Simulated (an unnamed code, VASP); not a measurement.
# Li2O in two plane-wave programs, part 2 of 2

Wanted: the spread between two codes on one cell, functional and k mesh. The cell is taken from a series of VASP runs on this material, whose earlier steps may have relaxed, scaled or displaced it; both programs get it as it stands.

VASP 6.6.1 and the unnamed code.

So far. Step 2 (VASP: band structure, LDA): The run ends at a pressure of -6.84 GPa.

## Step 7: VASP: band structure, PBE

Level of this step: PBE; plane waves and PAW (O, Li_sv) (VASP).

The same cell, functional, mesh and smearing now go to VASP, with its own data sets and cutoff.

Contents of INCAR:

```
SYSTEM = Li2O
PREC = Accurate
ENCUT = 580
EDIFF = 1E-06
NELM = 100
ISMEAR = 0
SIGMA = 0.03
LREAL = .FALSE.
ALGO = Normal
GGA = PE
NBANDS = 19
LORBIT = 11
LWAVE = .FALSE.
LCHARG = .FALSE.
KPAR = 4
LASPH = .TRUE.
```

Contents of POSCAR:

```
Li2O
1.0
    0.0000000000      2.3100000000      2.3100000000
    2.3100000000      0.0000000000      2.3100000000
    2.3100000000      2.3100000000      0.0000000000
O Li
1 2
Direct
    0.0000000000      0.0000000000      0.0000000000
    0.7500000000      0.7500000000      0.7500000000
    0.2500000000      0.2500000000      0.2500000000
```

Contents of KPOINTS:

```
Automatic mesh
0
Gamma
8 8 8
0 0 0
```

Contents of KPOINTS_OPT:

```
Line mode
10
Line-mode
Reciprocal
  0.00000000   0.00000000   0.00000000 GAMMA
  0.50000000   0.00000000   0.50000000 X

  0.50000000   0.00000000   0.50000000 X
  0.50000000   0.25000000   0.75000000 W

  0.50000000   0.25000000   0.75000000 W
  0.37500000   0.37500000   0.75000000 K

  0.37500000   0.37500000   0.75000000 K
  0.00000000   0.00000000   0.00000000 GAMMA

  0.00000000   0.00000000   0.00000000 GAMMA
  0.50000000   0.50000000   0.50000000 L

  0.50000000   0.50000000   0.50000000 L
  0.62500000   0.25000000   0.62500000 U

  0.62500000   0.25000000   0.62500000 U
  0.50000000   0.25000000   0.75000000 W

  0.50000000   0.25000000   0.75000000 W
  0.50000000   0.50000000   0.50000000 L

  0.50000000   0.50000000   0.50000000 L
  0.37500000   0.37500000   0.75000000 K

  0.62500000   0.25000000   0.62500000 U
  0.50000000   0.00000000   0.50000000 X
```

PAW data sets: O and Li_sv (PBE family, release 64).

Launch:

```bash
mpirun -np 4 vasp_std
```

Numbers of over 12 decimals in the logs are rounded to 6 here.

What it wrote:

```text
[banner, memory and clock lines left out]
running    4 mpi-ranks, on    1 nodes
[...]
LDA part: xc-table for (Slater+PW92), standard interpolation
 POSCAR, INCAR and KPOINTS ok, starting setup
[...]
entering main loop
       N       E                     dE             d eps       ncg     rms          rms(c)
DAV:   1     0.564526643233E+02    0.56453E+02   -0.55841E+03  1102   0.732E+02
DAV:   2    -0.109340246055E+02   -0.67387E+02   -0.64011E+02  1385   0.194E+02
DAV:   3    -0.160187469170E+02   -0.50847E+01   -0.50188E+01  1734   0.388E+01
DAV:   4    -0.161253654716E+02   -0.10662E+00   -0.10656E+00  1319   0.641E+00
[...]
DAV:  11    -0.143488869531E+02    0.31307E-04   -0.51050E-05  1383   0.574E-02    0.167E-02
DAV:  12    -0.143488914134E+02   -0.44603E-05   -0.71736E-06  1331   0.212E-02    0.805E-03
DAV:  13    -0.143488904983E+02    0.91509E-06   -0.44661E-06  1281   0.136E-02
   1 F= -.14348890E+02 E0= -.14348890E+02  d E =-.172530E-61
 Start KPOINTS_OPT (optional k-point list driver)
k-point batch [1-29\100]
       N       E                     dE             ncg
DAV:   1    -0.366309824963E+04   -0.17385E+05     1110
DAV:   2    -0.545660906286E+04   -0.17935E+04     1422
DAV:   3    -0.560276847491E+04   -0.14616E+03     1697
DAV:   4    -0.560655460882E+04   -0.37861E+01     1351
DAV:   5    -0.560658764862E+04   -0.33040E-01     1391
DAV:   6    -0.560658808155E+04   -0.43293E-03     1335
DAV:   7    -0.560658808610E+04   -0.45475E-05     1255
DAV:   8    -0.560658808619E+04   -0.88432E-07      870
[...]
k-point batch [88-100\100]
       N       E                     dE             ncg
DAV:   1     0.669033825445E+04   -0.94765E+04      494
DAV:   2     0.590368416545E+04   -0.78665E+03      655
DAV:   3     0.583415874802E+04   -0.69525E+02      752
DAV:   4     0.583261504131E+04   -0.15437E+01      598
DAV:   5     0.583259680901E+04   -0.18232E-01      611
DAV:   6     0.583259653663E+04   -0.27238E-03      609
DAV:   7     0.583259653229E+04   -0.43383E-05      598
DAV:   8     0.583259653221E+04   -0.77152E-07      393
```

Parts of OUTCAR (step 7):

```text
  Total        0.0201214      0.0201214      0.0201214      0.0000000      0.0000000      0.0000000
  in kB        1.3076855      1.3076855      1.3076855      0.0000000      0.0000000      0.0000000
  external PRESSURE =       1.3076855 kB  Pullay stress =       0.0000000 kB

 POSITION                                       TOTAL-FORCE (eV/Angst)
 -----------------------------------------------------------------------------------
      0.00000      0.00000      0.00000         0.000000     -0.000000      0.000000
      3.46500      3.46500      3.46500         0.000000      0.000000      0.000000
      1.15500      1.15500      1.15500        -0.000000     -0.000000     -0.000000
 -----------------------------------------------------------------------------------
    total drift:                                0.000000      0.000000      0.000000

  FREE ENERGIE OF THE ION-ELECTRON SYSTEM (eV)
  ---------------------------------------------------
  free  energy   TOTEN  =       -14.3488904983 eV

  energy  without entropy=      -14.3488904983  energy(sigma->0) =      -14.34889050

[... 2 parts as in an earlier step ...]

[... 1 further part left out ...]
[key lines of the parts left out:]
E-fermi :   1.6841
```

The run ends at a pressure of 0.13 GPa.

## Step 8: Side by side

Compared:

| quantity | unnamed code | VASP | difference |
| --- | --- | --- | --- |
| pressure (GPa) | 0.32 | 0.13 | +0.19 |
| pressure without the unnamed code's Pulay correction (GPa) | -0.16 | 0.13 | -0.29 |
| gap over the path points (eV) | 4.992 | 4.972 | +0.019 |

Levels at points of the path, from each program's valence-band top (eV; 3 filled, then empty):

| k (reciprocal lattice) | unnamed code | VASP |
| --- | --- | --- |
| 0.000 0.000 0.000 | 0.00 0.00 0.00 5.26 11.94 11.94 | 0.00 0.00 0.00 5.27 11.93 11.93 |
| 0.167 0.000 0.167 | -0.63 -0.38 -0.38 5.97 12.21 12.21 | -0.63 -0.38 -0.38 5.97 12.20 12.20 |
| 0.333 0.000 0.333 | -1.38 -1.07 -1.07 5.72 13.00 13.00 | -1.38 -1.07 -1.07 5.71 13.00 13.00 |
| 0.500 0.000 0.500 | -1.60 -1.38 -1.38 4.99 13.54 13.54 | -1.59 -1.38 -1.38 4.97 13.53 13.53 |
| 0.500 0.083 0.583 | -1.58 -1.50 -1.39 5.42 12.81 13.61 | -1.58 -1.50 -1.40 5.40 12.81 13.61 |
| 0.500 0.194 0.694 | -1.77 -1.52 -1.45 6.80 10.89 13.91 | -1.77 -1.52 -1.45 6.79 10.88 13.90 |
| 0.500 0.250 0.750 | -1.82 -1.49 -1.49 7.18 10.43 14.10 | -1.82 -1.49 -1.49 7.17 10.42 14.10 |
| 0.458 0.292 0.750 | -1.89 -1.50 -1.35 7.01 10.69 13.88 | -1.89 -1.50 -1.35 6.99 10.69 13.88 |
| 0.403 0.347 0.750 | -2.00 -1.51 -1.12 6.63 11.43 13.43 | -2.00 -1.51 -1.12 6.61 11.43 13.42 |
| 0.375 0.375 0.750 | -2.01 -1.51 -1.08 6.56 11.60 13.31 | -2.01 -1.51 -1.09 6.55 11.60 13.29 |

Among the levels compared at these points, filled levels agree within 4 meV and empty ones within 19 meV. The unnamed code's pressure holds a Pulay correction of 0.48 GPa; VASP's holds none.

## Step 9: Other set-ups

Further runs change the set-up of one program: the unnamed code's method, potentials or start, or VASP's data sets, cutoff or form of LDA. The table gives the unnamed code less VASP for each quantity, since a change that brings one quantity closer may part another.

```
                              run  pressure (GPa)  gap over the path points (eV)
                         as above            0.19                          0.019
The unnamed code's all-electron LAPW method           0.090                          0.013
```

The further unnamed-code run took 5.8 s on 2 threads of Arm Neoverse N1, shared host.

## Step 10: VASP: single point, LDA

With cell and atoms fixed, the geometry can't cause a difference; cores, projectors, grids and the points listed under the comparison can.

Contents of INCAR:

```
SYSTEM = Li2O
PREC = Accurate
ENCUT = 440
EDIFF = 1E-08
NELM = 100
ISMEAR = 0
SIGMA = 0.01
LREAL = .FALSE.
ALGO = Normal
GGA = CA
NBANDS = 10
LORBIT = 11
LWAVE = .TRUE.
LCHARG = .FALSE.
KPAR = 4
```

POSCAR is that of step 7.

Contents of KPOINTS:

```
Automatic mesh
0
Gamma
6 6 6
0 0 0
```

The projector-augmented-wave data sets are O_GW and Li_GW (LDA family, release 64).

Launch:

```bash
mpirun -np 4 vasp_std
```

What it wrote:

```text
[... set-up lines as in an earlier step ...]
 entering main loop
       N       E                     dE             d eps       ncg     rms          rms(c)
DAV:   1     0.183794304689E+02    0.18379E+02   -0.33115E+03   320   0.613E+02
DAV:   2    -0.162465146304E+02   -0.34626E+02   -0.32103E+02   428   0.173E+02
DAV:   3    -0.173862143385E+02   -0.11397E+01   -0.11372E+01   380   0.250E+01
DAV:   4    -0.173911196234E+02   -0.49053E-02   -0.49045E-02   368   0.193E+00
[...]
DAV:  11    -0.157073880512E+02   -0.18499E-07   -0.72160E-06   440   0.185E-02    0.353E-03
DAV:  12    -0.157073877928E+02    0.25837E-06   -0.19878E-06   444   0.119E-02    0.288E-04
DAV:  13    -0.157073877895E+02    0.32612E-08   -0.20977E-08   320   0.111E-03
   1 F= -.15707388E+02 E0= -.15707388E+02  d E =-.156033E-19
 writing wavefunctions
```

Hardware: 4 MPI ranks of AMD EPYC 7R43 (Zen 3), shared host.

OUTCAR, selected parts (step 10):

```text
  Total       -1.3511933     -1.3511933     -1.3511933      0.0000000      0.0000000      0.0000000
  in kB      -87.8136735    -87.8136735    -87.8136735      0.0000000      0.0000000      0.0000000
  external PRESSURE =     -87.8136735 kB  Pullay stress =       0.0000000 kB

 POSITION                                       TOTAL-FORCE (eV/Angst)
 -----------------------------------------------------------------------------------
      0.00000      0.00000      0.00000         0.000000      0.000000     -0.000000
      3.46500      3.46500      3.46500        -0.000000     -0.000000     -0.000000
      1.15500      1.15500      1.15500         0.000000      0.000000      0.000000
 -----------------------------------------------------------------------------------
    total drift:                               -0.000000     -0.000000     -0.000000

  FREE ENERGIE OF THE ION-ELECTRON SYSTEM (eV)
  ---------------------------------------------------
  free  energy   TOTEN  =       -15.7073877895 eV

  energy  without entropy=      -15.7073877895  energy(sigma->0) =      -15.70738779

[... 3 further parts left out ...]
[key lines of the parts left out:]
E-fermi :   0.0106
```

The run ends at a pressure of -8.78 GPa.

## Step 11: unnamed code: single point, LDA

The same cell, functional (in two slightly different forms), mesh and smearing now go to the unnamed code, which takes its cutoff from its data sets.

The cell is taken from a series of VASP runs on this material, whose earlier steps may have relaxed, scaled or displaced it; both programs get it as it stands.

Contents of input.yaml:

```yaml
crystal:
  lattice:
    - [0.0, 2.31, 2.31]
    - [2.31, 0.0, 2.31]
    - [2.31, 2.31, 0.0]
  atoms:
    - { symbol: O, position: [0.0, 0.0, 0.0] }
    - { symbol: Li, position: [0.75, 0.75, 0.75] }
    - { symbol: Li, position: [0.25, 0.25, 0.25] }
hamiltonian:
  xc: lda
  pseudopotentials: { kind: paw }
kpoints:
  mp_grid: { grid: [6, 6, 6] }
scf:
  occupations: { method: gaussian, width: 0.01 }
  n_extra_bands: 4
output:
  forces: true
  stress: true
  eigenvalues: true
```

Launch:

```bash
dft run input.yaml --threads 2 --pin off --max-ram 4608MiB --backend cpu --events-out ev --progress --plain --runs-dir out
```

What it wrote:

```text
[...]
Crystal: 3 atoms, lattice volume = 24.653 Å³
Basis set: ecut = 420 eV, 531 PW (Γ)
Bands: 10, of which v1, the nominal top of the filled ones, is band 6 counted from 1 (5 counted from 0)
Symmetry: 48 space group operations
[...]
k-points: 16 of 216
[...]
SCF iter   1: F=—  HF=-961.901736 eV  |F-HF|=—  |Δ(HF+E_count)|=         —  Δρ=1.60e-2  dr2=5.54e-2  ethr=1.77e-3  ⟨swp⟩=4.6  Hψ=911  notcnv=0
[...]
SCF iter   6: F=-961.877274 eV  HF=-961.877274 eV  |F-HF|=7.15e-11  |Δ(HF+E_count)|=  3.35e-10  Δρ=9.12e-7  dr2=1.19e-10  ethr=9.92e-11  ⟨swp⟩=2.0  Hψ=472  notcnv=0
SCF 1 converged in 6 iterations: F = -961.877274 eV  dr2 = 1.19e-10
[...]
SCF converged after 6 iterations
Free energy (F): -961.877274 eV
[...]
Internal energy: -961.877274 eV  (E = F + TS)
E sigma→0 (E₀):  -961.877274 eV
Fermi energy:    4.955460 eV
[...]
--- Stress (GPa, compression-positive) ---
       -6.632560       0.000000      -0.000000
       -0.000000      -6.632560       0.000000
        0.000000       0.000000      -6.632560
  P = ⅓ Tr σ = -6.6326 GPa (-66.326 kbar)
--- Band table (eV; the first three rows and the last of 16) ---
[...]
```

The job ended after 0.65 s (2 threads of Arm Neoverse N1, shared host; peak memory 0.24 GiB; 0.87 s of CPU time).

The run ends at a pressure of -6.63 GPa.

## Step 12: Comparison

What differs besides the data sets and the points named for the pairs above, as far as they apply: the data sets hold 12 valence electrons in the unnamed code (default PAW (the set named soft_2) files) and 8 in VASP; the cutoff is 420 eV in the unnamed code and 440 eV in VASP. Total energies have different zeros and are not compared.

Compared:

```csv
quantity,unnamed code,VASP,difference
gap on the k mesh (eV),4.811,4.808,+0.004
```

Not compared: the pressure (VASP's GW data sets at this cutoff don't carry it). A gap on the mesh is an upper bound, since the band edges may lie between its points.

## Step 13: What the set-up changes

Further runs change the set-up of one program: the unnamed code's method, potentials or start, or VASP's data sets, cutoff or form of LDA. The table gives the unnamed code less VASP for each quantity, since a change that brings one quantity closer may part another.

```csv
run,gap on the k mesh (eV)
as above,0.0036
cores kept as stored,0.0045
The unnamed code's all-electron LAPW method,0.0012
The unnamed code's larger PAW set (cutoff 900 eV),4.7e-4
norm-conserving potentials (cutoff 1143 eV),0.021
```

Wall times of the further runs, in the table's order: the unnamed code 0.6 s, the unnamed code 2.5 s, the unnamed code 1.6 s and the unnamed code 0.92 s, on 2 threads of Arm Neoverse N1, shared host.

## Step 14: Outcome

| Item | Value |
| --- | --- |
| difference in gap over the path points (band structure, LDA) | 0.016 eV |
| difference in gap over the path points (band structure, PBE) | 0.019 eV |
| difference in gap on the k mesh (single point, LDA) | 0.0036 eV |

What this shows: The difference in gap over the path points is 0.019 eV (band structure, PBE), within the 0.08 eV picked in this series as the mark of a large difference. VASP's data sets differ among the pairs, so a change from pair to pair isn't the functional's or the coupling's alone. Band structure, LDA, the unnamed code's all-electron LAPW method: the difference in pressure goes from 0.21 to 0.28 GPa. Band structure, PBE, the unnamed code's all-electron LAPW method: the difference in pressure goes from 0.19 to 0.090 GPa; the difference in gap over the path points goes from 0.019 to 0.013 eV. Single point, LDA, the unnamed code's all-electron LAPW method: the difference in gap on the k mesh goes from 0.0036 to 0.0012 eV. Single point, LDA, the unnamed code's larger PAW set (cutoff 900 eV): the difference in gap on the k mesh goes from 0.0036 to 4.7e-4 eV. 3 further runs of this series are not shown here. How closely two codes agree says nothing of how well the functional describes the real material.

[Lines on the potential files, build, host, timing and source positions are cut from VASP's logs without a mark.]

[Logs are printed without paths, hosts, clocks, repeated set-up lines and the standing remarks that a program may print on its own settings, such as how far it seeks lower states.]

[Hosts, paths, dates, database ids (printed as entryN), source tags and the programs' standing remarks are cut or masked in the printed files.]
